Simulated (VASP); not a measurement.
# HfOs (P4/mmm) in VASP: notebook

The runs below take HfOs through single point, with r2SCAN.

Everything below comes from runs of VASP 6.6.1. Logs are shortened: lines on timing, memory, paths and dates and some standing lists are left out, and cuts for length are marked.

### 1 The cell of the first run

The structure is tetragonal, space group P4/mmm (No. 123). The conventional cell has a = 3.239 Å, b = 3.239 Å, c = 3.336 Å, α = 90.00°, β = 90.00°, γ = 90.00°. Within 3.7 Å of Hf (site symmetry 4/mmm) lie 8 Os at 2.83 Å and 6 Hf at 3.24 to 3.34 Å. Os (site symmetry 4/mmm) has 8 Hf at 2.83 Å and 6 Os at 3.24 to 3.34 Å within 3.7 Å.

### 2 Single point, r2SCAN (strain +0.000 along x and y, +0.030 along z)

POSCAR

```
HfOs
1.0
    3.2390000000      0.0000000000      0.0000000000
    0.0000000000      3.2390000000      0.0000000000
    0.0000000000      0.0000000000      3.3361700000
Hf Os
1 1
Direct
    0.0000000000      0.0000000000      0.0000000000
    0.5000000000      0.5000000000      0.5000000000
```

INCAR.step1

```
SYSTEM = HfOs
PREC     = Accurate       ! precision mode
ENCUT    = 520            ! plane-wave cutoff, eV
ISMEAR   = 0              ! smearing method
SIGMA    = 0.15           ! smearing width, eV
LREAL    = .False.        ! projectors in reciprocal space
LASPH    = .True.         ! aspherical terms in the spheres
NELM     = 60             ! most SCF steps
NBANDS   = 16             ! bands
GGA      = PE             ! functional
ALGO     = Normal         ! electronic algorithm
EDIFF    = 1E-4           ! SCF threshold, eV
LWAVE    = .True.         ! write WAVECAR
LCHARG   = .False.        ! write CHGCAR
```

INCAR.step2

```
SYSTEM = HfOs
PREC     = Accurate       ! precision mode
ENCUT    = 520            ! plane-wave cutoff, eV
EDIFF    = 1E-7           ! SCF threshold, eV
ISMEAR   = 0              ! smearing method
SIGMA    = 0.15           ! smearing width, eV
LREAL    = .False.        ! projectors in reciprocal space
LASPH    = .True.         ! aspherical terms in the spheres
NELM     = 60             ! most SCF steps
ALGO     = Normal         ! electronic algorithm
ISIF     = 2              ! what is computed and relaxed
LWAVE    = .False.        ! write WAVECAR
LCHARG   = .True.         ! write CHGCAR
METAGGA  = R2SCAN         ! meta-GGA
LMIXTAU  = .True.       
LELF     = .True.         ! ELF
LVHAR    = .True.       
NBANDS   = 16             ! bands
ISTART   = 1
```

KPOINTS

```
regular mesh
0
Gamma
  14 14 14
  0 0 0
```

Potentials or basis: VASP PAW PBE potentials, release 64 (Hf_pv, Os).

On the command line:

```bash
$ cat potpaw_PBE.64/Hf_pv/POTCAR potpaw_PBE.64/Os/POTCAR > POTCAR
$ cp INCAR.step1 INCAR
$ mpirun -np 1 vasp_std > vasp.out
$ cp INCAR.step2 INCAR
$ mpirun -np 1 vasp_std > vasp.out
```

OUTCAR:

```text
SYSTEM = HfOs
   PREC = Accurate
   ENCUT = 520
   EDIFF = 1E-7
   ISMEAR = 0
   LREAL = .False.
   LASPH = .True.
   NELM = 60
   ISIF = 2
   METAGGA = R2SCAN
   ISTART = 1

 ion  position               nearest neighbor table
   1  0.000  0.000  0.000-   2 2.83   2 2.83   2 2.83   2 2.83   2 2.83   2 2.83   2 2.83   2 2.83

   2  0.500  0.500  0.500-   1 2.83   1 2.83   1 2.83   1 2.83   1 2.83   1 2.83   1 2.83   1 2.83

  LATTYP: Found a simple tetragonal cell.
 ALAT       =     3.2390000000
 C/A-ratio  =     1.0300000000

  Lattice vectors:

 A1 = (   3.2390000000,   0.0000000000,   0.0000000000)
 A2 = (   0.0000000000,   3.2390000000,   0.0000000000)
 A3 = (   0.0000000000,   0.0000000000,   3.3361700000)

Analysis of symmetry for initial positions (statically):
=====================================================================
 Subroutine PRICEL returns:
 Original cell was already a primitive cell.

 Routine SETGRP: Setting up the symmetry group for a
 simple tetragonal supercell.

 Subroutine GETGRP returns: Found 16 space group operations
 (whereof 16 operations were pure point group operations)
 out of a pool of 16 trial point group operations.

The static configuration has the point symmetry D_4h.

Analysis of symmetry for dynamics (positions and initial velocities):
=====================================================================
 Subroutine PRICEL returns:
 Original cell was already a primitive cell.

 Routine SETGRP: Setting up the symmetry group for a
 simple tetragonal supercell.

 Subroutine GETGRP returns: Found 16 space group operations
 (whereof 16 operations were pure point group operations)
 out of a pool of 16 trial point group operations.

The dynamic configuration has the point symmetry D_4h.

 Subroutine INISYM returns: Found 16 space group operations
 (whereof 16 operations are pure point group operations),
 and found     1 'primitive' translations

----------------------------------------------------------------------------------------

                                     Primitive cell

  volume of cell :      35.0002

  direct lattice vectors                    reciprocal lattice vectors
     3.239000000  0.000000000  0.000000000     0.308737265  0.000000000  0.000000000
     0.000000000  3.239000000  0.000000000     0.000000000  0.308737265  0.000000000
     0.000000000  0.000000000  3.336170000     0.000000000  0.000000000  0.299744917

  length of vectors
     3.239000000  3.239000000  3.336170000     0.308737265  0.308737265  0.299744917

  position of ions in fractional coordinates (direct lattice)
     0.000000000  0.000000000  0.000000000
     0.500000000  0.500000000  0.500000000

  ion indices of the primitive-cell ions
   primitive index   ion index
                 1           1
                 2           2

----------------------------------------------------------------------------------------

 KPOINTS: regular mesh

Automatic generation of k-mesh.
 Grid dimensions read from file:
 generate k-points for:   14   14   14

 Generating k-lattice:

  Cartesian coordinates                     Fractional coordinates (reciprocal lattice)
     0.022052662  0.000000000  0.000000000     0.071428571  0.000000000  0.000000000
     0.000000000  0.022052662  0.000000000     0.000000000  0.071428571  0.000000000
     0.000000000  0.000000000  0.021410351     0.000000000  0.000000000  0.071428571

  Length of vectors
     0.022052662  0.022052662  0.021410351

  Shift w.r.t. Gamma in fractional coordinates (k-lattice)
     0.000000000  0.000000000  0.000000000

 Subroutine IBZKPT returns following result:
 ===========================================

 Found    288 irreducible k-points:

 Following reciprocal coordinates:
            Coordinates               Weight
  0.000000  0.000000  0.000000      1.000000
  0.071429  0.000000  0.000000      4.000000
  0.142857  0.000000  0.000000      4.000000
  0.214286  0.000000  0.000000      4.000000
  0.285714  0.000000  0.000000      4.000000
  0.357143  0.000000  0.000000      4.000000
[... 16 lines left out ...]
  0.285714  0.214286  0.000000      8.000000
  0.357143  0.214286  0.000000      8.000000
 [... further k-points ...]
   k-points           NKPTS =    288   k-points in BZ     NKDIM =    288   number of bands    NBANDS=     16
   number of dos      NEDOS =    301   number of ions     NIONS =      2
   total plane-waves  NPLWV =  16128
   dimension x,y,z NGX =    24 NGY =   24 NGZ =   28
   dimension x,y,z NGXF=    48 NGYF=   48 NGZF=   56
   ions per type =               1   1
   NGX,Y,Z   is equivalent  to a cutoff of  12.32, 12.32, 13.95 a.u.
   NGXF,Y,Z  is equivalent  to a cutoff of  24.64, 24.64, 27.91 a.u.
 SYSTEM =  HfOs
   PREC   = accura    normal or accurate (medium, high low for compatibility)
   ISTART =      1    job   : 0-new  1-cont  2-samecut
   ICHARG =      0    charge: 1-file 2-atom 10-const
   ISPIN  =      1    spin polarized calculation?
[... 28 lines left out ...]
  Thomas-Fermi vector in A             =   2.442072
   LORBIT       =      0    0 simple, 1 ext, 2 COOP (PROOUT), +10 PAW based schemes
   METAGGA = R2SCAN    functional components
   LHFCALC =     F    Hartree Fock is set to
   AEXX    =    0.0000 exact exchange contribution
   IVDW    =     0    specifies the selected vdW correction
   LEPSILON=     F    determine dielectric tensor
   LRPA    =     F    only Hartree local field effects (RPA)
 non-spin polarized calculation
 Gauss-broadening in eV      SIGMA  =   0.15
  energy-cutoff  :      520.00
  volume of cell :       35.00
 maximum number of plane-waves:       960
   NGX = 13   NGY = 13   NGZ = 13

 number of electron      18.0000002 magnetization

 Free energy of the ion-electron system (eV)
  ---------------------------------------------------
  ext. energy  EPLUGINS =         0.00000000
  ---------------------------------------------------
  free energy    TOTEN  =       -99.79040655 eV

  energy without entropy =      -99.78840805  energy(sigma->0) =      -99.78940730

 E-fermi :   6.6666     XC(G=0): -13.6675

 val. band max:        6.6490089650   @ k =   0.5000   0.1429   0.5000
 cond. band min:       6.7604691595   @ k =   0.4286   0.0714   0.0714
 fundamental gap:      0.1114601945
 Fermi energy:         6.6666386359

 k-point     1 :       0.0000    0.0000    0.0000
  band No.  band energies     occupation
      1     -24.9674      2.00000
      2     -24.9424      2.00000
      3     -24.9424      2.00000
      4      -2.6089      2.00000
      5       1.3966      2.00000
      6       1.4852      2.00000
[... 8 lines left out ...]
     15      14.2509      0.00000
     16      15.0866      0.00000

 k-point     2 :       0.0714    0.0000    0.0000
  band No.  band energies     occupation
      1     -24.9665      2.00000
      2     -24.9628      2.00000
      3     -24.9414      2.00000
      4      -2.4887      2.00000
      5       1.4612      2.00000
      6       1.5650      2.00000
[... 8 lines left out ...]
     15      14.6563      0.00000
     16      15.1783      0.00000

 k-point     3 :       0.1429    0.0000    0.0000
  band No.  band energies     occupation
      1     -25.0197      2.00000
      2     -24.9639      2.00000
      3     -24.9386      2.00000
      4      -2.1359      2.00000
      5       1.6384      2.00000
      6       1.7999      2.00000
[... 8 lines left out ...]
     15      13.6921      0.00000
     16      16.6748      0.00000

 k-point     4 :       0.2143    0.0000    0.0000
  band No.  band energies     occupation
      1     -25.1009      2.00000
      2     -24.9602      2.00000
      3     -24.9346      2.00000
      4      -1.5731      2.00000
      5       1.9141      2.00000
      6       2.1366      2.00000
[... 8 lines left out ...]
     15      12.7564      0.00000
     16      18.3104      0.00000
[... 324 lines left out ...]
 k-point    22 :       0.2143    0.2143    0.0000
  band No.  band energies     occupation
      1     -25.0981      2.00000
      2     -25.0695      2.00000
      3     -24.9493      2.00000
      4      -0.7271      2.00000
      5       2.2126      2.00000
      6       2.8451      2.00000
[... 8 lines left out ...]
     15      14.5391      0.00000
     16      16.7307      0.00000

 k-point    23 :       0.2857    0.2143    0.0000
  band No.  band energies     occupation
      1     -25.1695      2.00000
      2     -25.0719      2.00000
      3     -24.9431      2.00000
      4      -0.1663      2.00000
      5       2.2932      2.00000
      6       3.2707      2.00000
[... 8 lines left out ...]
     15      13.9334      0.00000
     16      17.4196      0.00000

 k-point    24 :       0.3571    0.2143    0.0000
  band No.  band energies     occupation
      1     -25.2424      2.00000
      2     -25.0644      2.00000
      3     -24.9374      2.00000
      4       0.4356      2.00000
      5       2.2492      2.00000
      6       3.5686      2.00000
[... 8 lines left out ...]
     15      13.4098      0.00000
     16      18.3313      0.00000

 [... further k-points ...]

------------------------ aborting loop because EDIFF is reached ----------------------------------------

  FORCE on cell =-STRESS in cart. coord.  units (eV):
  Direction    XX          YY          ZZ          XY          YZ          ZX
  --------------------------------------------------------------------------------------
  -------------------------------------------------------------------------------------
  Total       -0.8038060     -0.8038060     -2.7542254      0.0000000      0.0000000     -0.0000000
  in kB      -36.7952485    -36.7952485   -126.0781998      0.0000000      0.0000000     -0.0000000
  external PRESSURE =     -66.5562323 kB  Pullay stress =       0.0000000 kB

 VOLUME and BASIS-vectors are now :
 -----------------------------------------------------------------------------
  energy-cutoff  :      520.00
  volume of cell :       35.00
      direct lattice vectors                 reciprocal lattice vectors
     3.239000000  0.000000000  0.000000000     0.308737265  0.000000000  0.000000000
     0.000000000  3.239000000  0.000000000     0.000000000  0.308737265  0.000000000
     0.000000000  0.000000000  3.336170000     0.000000000  0.000000000  0.299744917

 POSITION                                       TOTAL-FORCE (eV/Angst)
 -----------------------------------------------------------------------------------
      0.00000      0.00000      0.00000         0.000000      0.000000      0.000000
      1.61950      1.61950      1.66809         0.000000      0.000000      0.000000
 -----------------------------------------------------------------------------------
    total drift:                                0.000000      0.000000     -0.000000

  FREE ENERGIE OF THE ION-ELECTRON SYSTEM (eV)
  ---------------------------------------------------
  free  energy   TOTEN  =       -99.7904065522 eV

  energy  without entropy=      -99.7884080534  energy(sigma->0) =      -99.78940730
```

It took 7.7 min on 1 thread of AMD EPYC 7R13 (Zen 3), shared host; peak memory 0.27 GiB.

Results:

| Quantity | Value |
| --- | --- |
| Free energy | -99.7904 eV |
| Pressure | -6.7 GPa |
| Band gap on the k mesh | zero (bands 9 and 10 overlap by 1.43 eV) |

Levels at points of the mesh, in eV from the Fermi level:
| k point | band 5 | band 6 | band 7 | band 8 | band 9 | band 10 | band 11 | band 12 | band 13 | band 14 |
| --- | --- | --- | --- | --- | --- | --- | --- | --- | --- | --- |
| (0.00, 0.00, 0.00) | -5.27 | -5.18 | -1.72 | -1.72 | -1.43 | 2.54 | 2.98 | 6.12 | 6.15 | 6.15 |
| (0.50, 0.00, 0.00) | -4.49 | -3.44 | -2.07 | -1.84 | -0.83 | -0.64 | 1.22 | 1.38 | 1.60 | 4.27 |
| (0.50, 0.50, 0.00) | -5.63 | -3.62 | -3.62 | 0.78 | 0.78 | 0.86 | 1.12 | 3.81 | 6.40 | 6.40 |
| (0.00, 0.00, 0.50) | -4.73 | -3.50 | -1.82 | -1.82 | -0.80 | -0.65 | 0.81 | 1.71 | 1.71 | 4.45 |
| (0.50, 0.00, 0.50) | -5.67 | -3.29 | -3.27 | 0.42 | 0.55 | 0.56 | 0.94 | 3.24 | 6.21 | 6.29 |
| (0.50, 0.50, 0.50) | -3.38 | -3.38 | -2.19 | -1.97 | -1.97 | 0.66 | 0.94 | 4.39 | 6.32 | 6.63 |

Caveat: the cell differs from its parent crystal (strain +0.000 along x and y, +0.030 along z); the stress differs along the axes, from -13 to -4 GPa; the PAW data sets were made with another functional, which shifts forces and pressure a little; spin-orbit coupling is left out, which moves the levels of the heavy elements.

### 3 Single point, r2SCAN (strain +0.015 along x and y, +0.000 along z)

POSCAR

```
HfOs
1.0
    3.2875850000      0.0000000000      0.0000000000
    0.0000000000      3.2875850000      0.0000000000
    0.0000000000      0.0000000000      3.2390000000
Hf Os
1 1
Direct
    0.0000000000      0.0000000000      0.0000000000
    0.5000000000      0.5000000000      0.5000000000
```

INCAR.step1

```
SYSTEM = HfOs
ALGO     = Normal         ! electronic algorithm
EDIFF    = 1E-4           ! SCF threshold, eV
ENCUT    = 520            ! plane-wave cutoff, eV
GGA      = PE             ! functional
ISMEAR   = 0              ! smearing method
LASPH    = .TRUE.         ! aspherical terms in the spheres
LCHARG   = .FALSE.        ! write CHGCAR
LREAL    = .FALSE.        ! projectors in reciprocal space
LWAVE    = .TRUE.         ! write WAVECAR
NBANDS   = 16             ! bands
NELM     = 60             ! most SCF steps
PREC     = Accurate       ! precision mode
SIGMA    = 0.15           ! smearing width, eV
```

INCAR.step2

```
SYSTEM = HfOs
ALGO     = Normal         ! electronic algorithm
EDIFF    = 1E-6           ! SCF threshold, eV
ENCUT    = 520            ! plane-wave cutoff, eV
ISIF     = 2              ! what is computed and relaxed
ISMEAR   = 0              ! smearing method
ISTART   = 1            
LASPH    = .TRUE.         ! aspherical terms in the spheres
LCHARG   = .TRUE.         ! write CHGCAR
LELF     = .TRUE.         ! ELF
LMIXTAU  = .TRUE.       
LREAL    = .FALSE.        ! projectors in reciprocal space
LVHAR    = .TRUE.       
LWAVE    = .FALSE.        ! write WAVECAR
METAGGA  = R2SCAN         ! meta-GGA
NBANDS   = 16             ! bands
NELM     = 60             ! most SCF steps
PREC     = Accurate       ! precision mode
SIGMA    = 0.15           ! smearing width, eV
```

KPOINTS

```
k-points
0
G
  14 14 14
  0 0 0
```

Potentials or basis: VASP PAW PBE potentials, release 64 (Hf_pv, Os).

On the command line:

```bash
$ cat potpaw_PBE.64/Hf_pv/POTCAR potpaw_PBE.64/Os/POTCAR > POTCAR
$ cp INCAR.step1 INCAR
$ mpirun -np 1 vasp_std > vasp.out
$ cp INCAR.step2 INCAR
$ mpirun -np 1 vasp_std > vasp.out
```

Wall time 6.3 min (1 thread of AMD EPYC 7R13 (Zen 3), shared host); peak memory 0.26 GiB.

Results (log left out):

| Property | Result |
| --- | --- |
| Free energy | -99.8044 eV |
| Pressure | -6.8 GPa |
| Band gap on the k mesh | zero (bands 9 and 10 overlap by 1.39 eV) |

Stress tensor (GPa, compression positive):
```
-8.37  0.00  0.00
 0.00 -8.37  0.00
 0.00  0.00 -3.69
```

Levels at points of the mesh, in eV from the Fermi level:
```csv
k point,band 5,band 6,band 7,band 8,band 9,band 10,band 11,band 12,band 13,band 14
"(0.00, 0.00, 0.00)",-5.24,-5.20,-1.73,-1.58,-1.58,2.66,2.89,6.13,6.13,6.15
"(0.50, 0.00, 0.00)",-4.61,-3.47,-1.94,-1.82,-0.74,-0.72,1.09,1.47,1.66,4.36
"(0.50, 0.50, 0.00)",-5.66,-3.28,-3.28,0.55,0.55,0.64,0.72,3.26,6.19,6.39
"(0.00, 0.00, 0.50)",-4.49,-3.44,-1.95,-1.95,-0.83,-0.63,1.38,1.41,1.41,4.26
"(0.50, 0.00, 0.50)",-5.64,-3.46,-3.45,0.67,0.67,0.68,0.99,3.53,6.33,6.35
"(0.50, 0.50, 0.50)",-3.42,-3.37,-2.08,-2.08,-1.97,0.75,0.87,4.36,6.43,6.55
```

Caveat: the cell differs from its parent crystal (strain +0.015 along x and y, +0.000 along z); the cell stands under tension; the PAW data sets were made with another functional, which shifts forces and pressure a little; spin-orbit coupling is left out, which moves the levels of the heavy elements.

### 4 Single point, r2SCAN (strain +0.030 along x and y, +0.000 along z)

POSCAR

```
HfOs
1.0
    3.3361700000      0.0000000000      0.0000000000
    0.0000000000      3.3361700000      0.0000000000
    0.0000000000      0.0000000000      3.2390000000
Hf Os
1 1
Direct
    0.0000000000      0.0000000000      0.0000000000
    0.5000000000      0.5000000000      0.5000000000
```

INCAR.step1

```
SYSTEM = HfOs
  PREC = Accurate
  ENCUT = 520
  ISMEAR = 0
  SIGMA = 0.15
  LREAL = .FALSE.
  LASPH = .TRUE.
  NELM = 80
  NBANDS = 16
  GGA = PE
  ALGO = Normal
  EDIFF = 1E-4
  LWAVE = .TRUE.
  LCHARG = .FALSE.
```

INCAR.step2

```
SYSTEM = HfOs
  PREC = Accurate
  ENCUT = 520
  EDIFF = 1E-6
  ISMEAR = 0
  SIGMA = 0.15
  LREAL = .FALSE.
  LASPH = .TRUE.
  NELM = 80
  ALGO = Normal
  ISIF = 2
  LWAVE = .FALSE.
  LCHARG = .TRUE.
  METAGGA = R2SCAN
  LMIXTAU = .TRUE.
  LELF = .TRUE.
  LVHAR = .TRUE.
  NBANDS = 16
  ISTART = 1
```

KPOINTS

```
regular mesh
0
G
  14 14 14
  0 0 0
```

On the command line:

```bash
$ cat potpaw_PBE.64/Hf_pv/POTCAR potpaw_PBE.64/Os/POTCAR > POTCAR
$ cp INCAR.step1 INCAR
$ mpirun -np 1 vasp_std > vasp.out
$ cp INCAR.step2 INCAR
$ mpirun -np 1 vasp_std > vasp.out
```

It took 8.5 min on 1 thread of AMD EPYC 7R13 (Zen 3), shared host; peak memory 0.28 GiB.

It converged, with:

* Free energy: -99.7269 eV
* Pressure: -12.6 GPa
* Band gap on the k mesh: zero (bands 9 and 10 overlap by 1.27 eV)

Stress tensor (GPa, compression positive):
```
-15.56   0.00   0.00
  0.00 -15.56   0.00
  0.00   0.00  -6.75
```

Levels at points of the mesh, in eV from the Fermi level:
```
           k point  band 7  band 8  band 9  band 10  band 11  band 12
(0.00, 0.00, 0.00)   -1.78   -1.48   -1.48     2.46     2.90     5.91
(0.50, 0.00, 0.00)   -1.94   -1.71   -0.71    -0.67     0.91     1.40
(0.50, 0.50, 0.00)   -3.05    0.39    0.39     0.52     0.53     2.97
(0.00, 0.00, 0.50)   -1.96   -1.96   -0.88    -0.50     1.29     1.29
(0.50, 0.00, 0.50)   -3.38    0.57    0.61     0.62     1.09     3.49
(0.50, 0.50, 0.50)   -2.05   -2.05   -1.84     0.64     0.86     4.17
```

Caveat: the cell differs from its parent crystal (strain +0.030 along x and y, +0.000 along z); the stress differs along the axes, from -16 to -7 GPa; the PAW data sets were made with another functional, which shifts forces and pressure a little; spin-orbit coupling is left out, which moves the levels of the heavy elements.

### 5 The runs side by side

| cell | gap on the mesh (eV) | pressure (GPa) |
| --- | --- | --- |
| a = 3.239, b = 3.239, c = 3.336 Å, 2 atoms | none | -6.7 |
| a = 3.288, b = 3.288, c = 3.239 Å, 2 atoms | none | -6.8 |
| a = 3.336, b = 3.336, c = 3.239 Å, 2 atoms | none | -12.6 |

Alike in all rows: task single point; level r2SCAN; potentials or basis VASP PAW PBE potentials, release 64 (Hf_pv, Os); no spin polarisation; k mesh 14 × 14 × 14; cutoff (eV) 520; smearing gaussian 0.15 eV.

Caveats: the PAW data sets were made with another functional, which shifts forces and pressure a little; spin-orbit coupling is left out, which moves the levels of the heavy elements; the stress differs along the axes, from -13 to -4 GPa (at least some runs); the cell stands under tension (at least some runs); the stress differs along the axes, from -16 to -7 GPa (at least some runs).

Absolute energies hang on the potentials; compare differences alone.

The gap in the log of VASP goes by the Fermi energy; the results here count the filled bands.